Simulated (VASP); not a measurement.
# GaIr (P4/mmm) in VASP: a series of runs

Runs on GaIr. Level: PBEsol. Tasks: electric field gradients.

Program: VASP 6.6.1. These are calculated values, not measurements. Logs are shortened: lines on timing, memory, paths and dates and some standing lists are left out, and cuts for length are marked.

## Step 1: The cell of the first run

It takes space group P4/mmm (No. 123, tetragonal). The conventional cell has a = 3.064 Å, b = 3.064 Å, c = 3.004 Å, α = 90.00°, β = 90.00°, γ = 90.00°. Ga (site symmetry 4/mmm) has 8 Ir at 2.64 Å and 6 Ga at 3.00 to 3.06 Å within 3.5 Å. Ir (site symmetry 4/mmm) has 8 Ga at 2.64 Å and 6 Ir at 3.00 to 3.06 Å within 3.5 Å.

## Step 2: Electric field gradients, PBEsol (equal xx and yy strain of +2 %)

Contents of INCAR:

```
  ALGO = Normal
  EDIFF = 1E-8
  ENCUT = 520
  GGA = PS
  ISIF = 2
  ISMEAR = -1
  LASPH = T
  LCHARG = F
  LEFG = T
  LREAL = F
  LWAVE = F
  NBANDS = 18
  NELM = 100
  PREC = Accurate
  SIGMA = 0.05
```

Contents of KPOINTS:

```
k-points
0
Gamma
  12 12 12
```

Contents of POSCAR:

```
GaIr
1.0
    3.0640800000      0.0000000000      0.0000000000
    0.0000000000      3.0640800000      0.0000000000
    0.0000000000      0.0000000000      3.0040000000
Ga Ir
1 1
Direct
    0.0000000000      0.0000000000      0.0000000000
    0.5000000000      0.5000000000      0.5000000000
```

Potentials or basis: VASP PAW PBE potentials, release 64 (Ga_d, Ir).

On the command line:

```bash
> cat potpaw_PBE.64/Ga_d/POTCAR potpaw_PBE.64/Ir/POTCAR > POTCAR
> mpirun -np 1 vasp_std > vasp.out
```

OUTCAR:

```text
EDIFF = 1E-8
   ENCUT = 520
   GGA = PS
   ISIF = 2
   ISMEAR = -1
   LASPH = T
   LREAL = F
   NELM = 100
   PREC = Accurate

 ion  position               nearest neighbor table
   1  0.000  0.000  0.000-   2 2.64   2 2.64   2 2.64   2 2.64   2 2.64   2 2.64   2 2.64   2 2.64

   2  0.500  0.500  0.500-   1 2.64   1 2.64   1 2.64   1 2.64   1 2.64   1 2.64   1 2.64   1 2.64

  LATTYP: Found a simple tetragonal cell.
 ALAT       =     3.0640800000
 C/A-ratio  =     0.9803921569

  Lattice vectors:

 A1 = (   3.0640800000,   0.0000000000,   0.0000000000)
 A2 = (   0.0000000000,   3.0640800000,   0.0000000000)
 A3 = (   0.0000000000,   0.0000000000,   3.0040000000)

Analysis of symmetry for initial positions (statically):
=====================================================================
 Subroutine PRICEL returns:
 Original cell was already a primitive cell.

 Routine SETGRP: Setting up the symmetry group for a
 simple tetragonal supercell.

 Subroutine GETGRP returns: Found 16 space group operations
 (whereof 16 operations were pure point group operations)
 out of a pool of 16 trial point group operations.

The static configuration has the point symmetry D_4h.

Analysis of symmetry for dynamics (positions and initial velocities):
=====================================================================
 Subroutine PRICEL returns:
 Original cell was already a primitive cell.

 Routine SETGRP: Setting up the symmetry group for a
 simple tetragonal supercell.

 Subroutine GETGRP returns: Found 16 space group operations
 (whereof 16 operations were pure point group operations)
 out of a pool of 16 trial point group operations.

The dynamic configuration has the point symmetry D_4h.

 Subroutine INISYM returns: Found 16 space group operations
 (whereof 16 operations are pure point group operations),
 and found     1 'primitive' translations

----------------------------------------------------------------------------------------

                                     Primitive cell

  volume of cell :      28.2033

  direct lattice vectors                    reciprocal lattice vectors
     3.064080000  0.000000000  0.000000000     0.326362236  0.000000000  0.000000000
     0.000000000  3.064080000  0.000000000     0.000000000  0.326362236  0.000000000
     0.000000000  0.000000000  3.004000000     0.000000000  0.000000000  0.332889481

  length of vectors
     3.064080000  3.064080000  3.004000000     0.326362236  0.326362236  0.332889481

  position of ions in fractional coordinates (direct lattice)
     0.000000000  0.000000000  0.000000000
     0.500000000  0.500000000  0.500000000

  ion indices of the primitive-cell ions
   primitive index   ion index
                 1           1
                 2           2

----------------------------------------------------------------------------------------

 KPOINTS: k-points

Automatic generation of k-mesh.
 Grid dimensions read from file:
 generate k-points for:   12   12   12

 Generating k-lattice:

  Cartesian coordinates                     Fractional coordinates (reciprocal lattice)
     0.027196853  0.000000000  0.000000000     0.083333333  0.000000000  0.000000000
     0.000000000  0.027196853  0.000000000     0.000000000  0.083333333  0.000000000
     0.000000000  0.000000000  0.027740790     0.000000000  0.000000000  0.083333333

  Length of vectors
     0.027196853  0.027196853  0.027740790

  Shift w.r.t. Gamma in fractional coordinates (k-lattice)
     0.000000000  0.000000000  0.000000000

 Subroutine IBZKPT returns following result:
 ===========================================

 Found    196 irreducible k-points:

 Following reciprocal coordinates:
            Coordinates               Weight
  0.000000  0.000000  0.000000      1.000000
  0.083333  0.000000  0.000000      4.000000
  0.166667  0.000000  0.000000      4.000000
  0.250000  0.000000  0.000000      4.000000
  0.333333  0.000000  0.000000      4.000000
  0.416667  0.000000  0.000000      4.000000
[... 16 lines left out ...]
  0.333333  0.333333  0.000000      4.000000
  0.416667  0.333333  0.000000      8.000000
 [... further k-points ...]
   k-points           NKPTS =    196   k-points in BZ     NKDIM =    196   number of bands    NBANDS=     18
   number of dos      NEDOS =    301   number of ions     NIONS =      2
   total plane-waves  NPLWV =  13824
   dimension x,y,z NGX =    24 NGY =   24 NGZ =   24
   dimension x,y,z NGXF=    48 NGYF=   48 NGZF=   48
   ions per type =               1   1
   NGX,Y,Z   is equivalent  to a cutoff of  13.02, 13.02, 13.28 a.u.
   NGXF,Y,Z  is equivalent  to a cutoff of  26.04, 26.04, 26.56 a.u.
 SYSTEM =  unknown system
   PREC   = accura    normal or accurate (medium, high low for compatibility)
   ISTART =      0    job   : 0-new  1-cont  2-samecut
   ICHARG =      2    charge: 1-file 2-atom 10-const
   ISPIN  =      1    spin polarized calculation?
   LNONCOLLINEAR =      F non collinear calculations
   LSORBIT =      F    spin-orbit coupling
   LASPH  =      T    aspherical Exc in radial PAW
   ENCUT  =  520.0 eV  38.22 Ry    6.18 a.u.   5.70  5.70  5.59*2*pi/ulx,y,z
   NELM   =    100;   NELMIN=  2; NELMDL= -5     # of ELM steps
   EDIFF  = 0.1E-07   stopping-criterion for ELM
   LREAL  =      F    real-space projection
   EDIFFG = 0.1E-06   stopping-criterion for IOM
   NSW    =      0    number of steps for IOM
   IBRION =     -1    ionic relax: 0-MD 1-quasi-New 2-CG
   NFREE  =      0    steps in history (QN), initial steepest desc. (CG)
   ISIF   =      2    stress and relaxation
   ISYM   =      2    0-nonsym 1-usesym 2-fastsym
   POTIM  = 0.5000    time-step for ionic-motion
   TEBEG  =    0.0;   TEEND  =   0.0 temperature during run
   PSTRESS=    0.0 pullay stress
   NELECT =      22.0000    total number of electrons
   NUPDOWN=      -1.0000    fix difference up-down
   EMIN   =  10.00;   EMAX   =-10.00  energy-range for DOS
   EFERMI =   0.00;   METHOD = LEGACY
   ISMEAR =    -1;   SIGMA  =   0.05  broadening in eV -4-tet -1-fermi 0-gaus
   EFERMI_NEDOS =   21; number of points for ismear=-14 and -15
   IALGO  =     38    algorithm
   IMIX   =      4    mixing-type and parameters
     AMIX     =   0.40;   BMIX     =  1.00
     AMIX_MAG =   1.60;   BMIX_MAG =  1.00
  volume/ion in A,a.u.               =      14.10        95.16
  Fermi-wavevector in a.u.,A,eV,Ry     =   1.507008  2.847833 30.899843  2.271074
  Thomas-Fermi vector in A             =   2.617651
   LORBIT       =      0    0 simple, 1 ext, 2 COOP (PROOUT), +10 PAW based schemes
   GGA     = PS    functional components
   LHFCALC =     F    Hartree Fock is set to
   AEXX    =    0.0000 exact exchange contribution
   IVDW    =     0    specifies the selected vdW correction
   LEPSILON=     F    determine dielectric tensor
   LRPA    =     F    only Hartree local field effects (RPA)
 non-spin polarized calculation
  energy-cutoff  :      520.00
  volume of cell :       28.20
 maximum number of plane-waves:       780
 NGX is ok and might be reduce to    24
   NGX = 11   NGY = 11   NGZ = 11

 number of electron      22.0000014 magnetization

 Free energy of the ion-electron system (eV)
  ---------------------------------------------------
  ext. energy  EPLUGINS =         0.00000000
  ---------------------------------------------------
  free energy    TOTEN  =       -13.97955794 eV

  energy without entropy =      -13.97295425  energy(sigma->0) =      -13.97625610

 E-fermi :   9.3931     XC(G=0): -13.4242

 val. band max:        9.3895168980   @ k =   0.3333   0.0000   0.0000
 cond. band min:       9.3947048248   @ k =   0.5000   0.5000   0.5000
 fundamental gap:      0.0051879268
 Fermi energy:         9.3930698986

 k-point     1 :       0.0000    0.0000    0.0000
  band No.  band energies     occupation
      1      -6.0508      2.00000
      2      -6.0333      2.00000
      3      -5.8094      2.00000
      4      -5.8019      2.00000
      5      -5.8019      2.00000
      6      -3.2341      2.00000
[... 10 lines left out ...]
     17      21.8432      0.00000
     18      27.3573      0.00000

 k-point     2 :       0.0833    0.0000    0.0000
  band No.  band energies     occupation
      1      -6.0452      2.00000
      2      -6.0203      2.00000
      3      -5.8122      2.00000
      4      -5.8048      2.00000
      5      -5.8001      2.00000
      6      -3.1000      2.00000
[... 10 lines left out ...]
     17      22.2167      0.00000
     18      27.3830      0.00000
[... 442 lines left out ...]
 k-point    24 :       0.4167    0.3333    0.0000
  band No.  band energies     occupation
      1      -5.9940      2.00000
      2      -5.9496      2.00000
      3      -5.8788      2.00000
      4      -5.8592      2.00000
      5      -5.7238      2.00000
      6       0.8444      2.00000
[... 10 lines left out ...]
     17      23.3833      0.00000
     18      24.9321      0.00000

 [... further k-points ...]
[... 5 lines left out ...]
  --------------------------------------------------------------------------------------
  -------------------------------------------------------------------------------------
  Total       -1.0302708     -1.0302708     -0.5581765      0.0000000      0.0000000      0.0000000
  in kB      -58.5277543    -58.5277543    -31.7089591      0.0000000      0.0000000      0.0000000
  external PRESSURE =     -49.5881559 kB  Pullay stress =       0.0000000 kB

 VOLUME and BASIS-vectors are now :
 -----------------------------------------------------------------------------
  energy-cutoff  :      520.00
  volume of cell :       28.20
      direct lattice vectors                 reciprocal lattice vectors
     3.064080000  0.000000000  0.000000000     0.326362236  0.000000000  0.000000000
     0.000000000  3.064080000  0.000000000     0.000000000  0.326362236  0.000000000
     0.000000000  0.000000000  3.004000000     0.000000000  0.000000000  0.332889481

 POSITION                                       TOTAL-FORCE (eV/Angst)
 -----------------------------------------------------------------------------------
      0.00000      0.00000      0.00000         0.000000      0.000000      0.000000
      1.53204      1.53204      1.50200         0.000000      0.000000      0.000000
 -----------------------------------------------------------------------------------
    total drift:                                0.000000      0.000000     -0.000000

  FREE ENERGIE OF THE ION-ELECTRON SYSTEM (eV)
  ---------------------------------------------------
  free  energy   TOTEN  =       -13.9795579442 eV

  energy  without entropy=      -13.9729542518  energy(sigma->0) =      -13.97625610

 Electric field gradients (V/A^2)
---------------------------------------------------------------------
 ion       V_xx      V_yy      V_zz      V_xy      V_xz      V_yz
---------------------------------------------------------------------
   1      -1.094    -1.094     2.188    -0.000    -0.000    -0.000
   2      19.853    19.853   -39.706     0.000    -0.000    -0.000
---------------------------------------------------------------------

 Electric field gradients after diagonalization (V/A^2)
 (convention: |V_zz| > |V_xx| > |V_yy|)
----------------------------------------------------------------------
 ion       V_xx      V_yy      V_zz     asymmetry (V_yy - V_xx)/ V_zz
----------------------------------------------------------------------
   1      -1.094    -1.094     2.188       0.000
   2      19.853    19.853   -39.706       0.000
----------------------------------------------------------------------

           NMR quadrupolar parameters

 Cq : quadrupolar parameter    Cq=e*Q*V_zz/h
 eta: asymmetry parameters     (V_yy - V_xx)/ V_zz
 Q  : nuclear electric quadrupole moment in mb (millibarn)
----------------------------------------------------------------------
 ion       Cq(MHz)       eta       Q (mb)
----------------------------------------------------------------------
   1       0.005       0.000       1.000
   2      -0.096       0.000       1.000
----------------------------------------------------------------------
```

Run time: 50 s. Hardware: 1 thread of Intel Xeon 8481C, shared host; peak memory 0.23 GiB.

What came out:

- Free energy: -13.9796 eV
- Pressure: -5.0 GPa
- Band gap on the k mesh: zero (bands 11 and 12 overlap by 0.89 eV)
- Largest electric field gradient by atom: Ga +2.2; Ir -39.7 V/Å²

Levels at points of the mesh, in eV from the Fermi level:
```
           k point  band 9  band 10  band 11  band 12  band 13  band 14
(0.00, 0.00, 0.00)   -1.47    -1.35    -1.35     3.61     3.61     4.21
(0.50, 0.00, 0.00)   -3.56    -3.31    -1.30     0.12     8.76    10.56
(0.50, 0.50, 0.00)   -3.38    -2.41    -2.41    -0.27     2.52     3.30
(0.00, 0.00, 0.50)   -3.56    -3.56    -1.41     0.49     8.72    10.65
(0.50, 0.00, 0.50)   -3.21    -2.60    -2.54    -0.13     2.84     3.33
(0.50, 0.50, 0.50)   -1.70    -0.15     0.00     3.44     3.44     3.48
```

Electric field gradients, principal values (V/Å²):
```tsv
atom	least	middle	greatest (by size)
1 Ga	-1.094	-1.094	2.188
2 Ir	19.853	19.853	-39.706
```

Caveat: the cell differs from its parent crystal (equal xx and yy strain of +2 %); the cell stands under tension; without QUAD_EFG the Cq values of the log hold for a quadrupole moment of 1 mb, not for the nuclei; the PAW data sets were made with another functional, which shifts forces and pressure a little; spin-orbit coupling is left out, which moves the levels of the heavy elements.

## Step 3: Electric field gradients, PBEsol (equal xx and yy strain of +2 %)

Contents of INCAR:

```
SYSTEM = GaIr
PREC = Accurate
ENCUT = 520
EDIFF = 1E-8
ISMEAR = -1
SIGMA = 0.05
LREAL = .FALSE.
LASPH = .TRUE.
NELM = 100
ALGO = Normal
ISIF = 2
LWAVE = .FALSE.
LCHARG = .FALSE.
GGA = PS
LEFG = .TRUE.
NBANDS = 18
```

Contents of KPOINTS:

```
regular mesh
0
G
  12 12 12
  0 0 0
```

POSCAR is that of step 2.

Potentials or basis: VASP PAW PBE potentials, release 64 (Ga_d, Ir).

On the command line:

```bash
> cat potpaw_PBE.64/Ga_d/POTCAR potpaw_PBE.64/Ir/POTCAR > POTCAR
> mpirun -np 1 vasp_std > vasp.out
```

OUTCAR:

```text
SYSTEM = GaIr
   PREC = Accurate
   ENCUT = 520
   EDIFF = 1E-8
   ISMEAR = -1
   LREAL = .FALSE.
   LASPH = .TRUE.
   NELM = 100
   ISIF = 2
   GGA = PS

 ion  position               nearest neighbor table
   1  0.000  0.000  0.000-   2 2.64   2 2.64   2 2.64   2 2.64   2 2.64   2 2.64   2 2.64   2 2.64

   2  0.500  0.500  0.500-   1 2.64   1 2.64   1 2.64   1 2.64   1 2.64   1 2.64   1 2.64   1 2.64

  LATTYP: Found a simple tetragonal cell.
 ALAT       =     3.0640800000
 C/A-ratio  =     0.9803921569

  Lattice vectors:

 A1 = (   3.0640800000,   0.0000000000,   0.0000000000)
 A2 = (   0.0000000000,   3.0640800000,   0.0000000000)
 A3 = (   0.0000000000,   0.0000000000,   3.0040000000)

Analysis of symmetry for initial positions (statically):
=====================================================================
 Subroutine PRICEL returns:
 Original cell was already a primitive cell.

 Routine SETGRP: Setting up the symmetry group for a
 simple tetragonal supercell.
[... 694 lines left out ...]
      direct lattice vectors                 reciprocal lattice vectors
     3.064080000  0.000000000  0.000000000     0.326362236  0.000000000  0.000000000
     0.000000000  3.064080000  0.000000000     0.000000000  0.326362236  0.000000000
     0.000000000  0.000000000  3.004000000     0.000000000  0.000000000  0.332889481

 POSITION                                       TOTAL-FORCE (eV/Angst)
 -----------------------------------------------------------------------------------
      0.00000      0.00000      0.00000         0.000000      0.000000      0.000000
      1.53204      1.53204      1.50200         0.000000      0.000000      0.000000
 -----------------------------------------------------------------------------------
    total drift:                                0.000000      0.000000     -0.000000

  FREE ENERGIE OF THE ION-ELECTRON SYSTEM (eV)
  ---------------------------------------------------
  free  energy   TOTEN  =       -13.9795579442 eV

  energy  without entropy=      -13.9729542518  energy(sigma->0) =      -13.97625610

 Electric field gradients (V/A^2)
---------------------------------------------------------------------
 ion       V_xx      V_yy      V_zz      V_xy      V_xz      V_yz
---------------------------------------------------------------------
   1      -1.094    -1.094     2.188    -0.000    -0.000    -0.000
   2      19.853    19.853   -39.706     0.000    -0.000    -0.000
---------------------------------------------------------------------

 Electric field gradients after diagonalization (V/A^2)
 (convention: |V_zz| > |V_xx| > |V_yy|)
----------------------------------------------------------------------
 ion       V_xx      V_yy      V_zz     asymmetry (V_yy - V_xx)/ V_zz
----------------------------------------------------------------------
   1      -1.094    -1.094     2.188       0.000
   2      19.853    19.853   -39.706       0.000
----------------------------------------------------------------------

           NMR quadrupolar parameters

 Cq : quadrupolar parameter    Cq=e*Q*V_zz/h
 eta: asymmetry parameters     (V_yy - V_xx)/ V_zz
 Q  : nuclear electric quadrupole moment in mb (millibarn)
----------------------------------------------------------------------
 ion       Cq(MHz)       eta       Q (mb)
----------------------------------------------------------------------
   1       0.005       0.000       1.000
   2      -0.096       0.000       1.000
----------------------------------------------------------------------
```

Run time: 56 s. Hardware: 1 thread of Intel Xeon 8481C, shared host; peak memory 0.23 GiB.

What came out:

```
Free energy                             : -13.9796 eV
Pressure                                : -5.0 GPa
Band gap on the k mesh                  : zero (bands 11 and 12 overlap by 0.89 eV)
Largest electric field gradient by atom : Ga +2.2; Ir -39.7 V/Å²
```

Stress tensor (GPa, compression positive):
```
-5.85  0.00  0.00
 0.00 -5.85  0.00
 0.00  0.00 -3.17
```

Levels at points of the mesh, in eV from the Fermi level:
```tsv
k point	band 7	band 8	band 9	band 10	band 11	band 12	band 13	band 14	band 15	band 16
(0.00, 0.00, 0.00)	-4.99	-4.96	-1.47	-1.35	-1.35	3.61	3.61	4.21	8.89	12.38
(0.50, 0.00, 0.00)	-8.24	-4.67	-3.56	-3.31	-1.30	0.12	8.76	10.56	10.87	10.95
(0.50, 0.50, 0.00)	-4.84	-3.38	-3.38	-2.41	-2.41	-0.27	2.52	3.30	8.55	12.71
(0.00, 0.00, 0.50)	-8.02	-4.58	-3.56	-3.56	-1.41	0.49	8.72	10.65	10.65	10.82
(0.50, 0.00, 0.50)	-4.69	-3.34	-3.21	-2.60	-2.54	-0.13	2.84	3.33	8.11	12.33
(0.50, 0.50, 0.50)	-6.45	-6.43	-1.70	-0.15	0.00	3.44	3.44	3.48	6.08	6.85
```

Electric field gradients, principal values (V/Å²):
```
atom   least  middle  greatest (by size)
1 Ga  -1.094  -1.094               2.188
2 Ir  19.853  19.853             -39.706
```

Caveat: the cell differs from its parent crystal (equal xx and yy strain of +2 %); the cell stands under tension; without QUAD_EFG the Cq values of the log hold for a quadrupole moment of 1 mb, not for the nuclei; the PAW data sets were made with another functional, which shifts forces and pressure a little; spin-orbit coupling is left out, which moves the levels of the heavy elements.
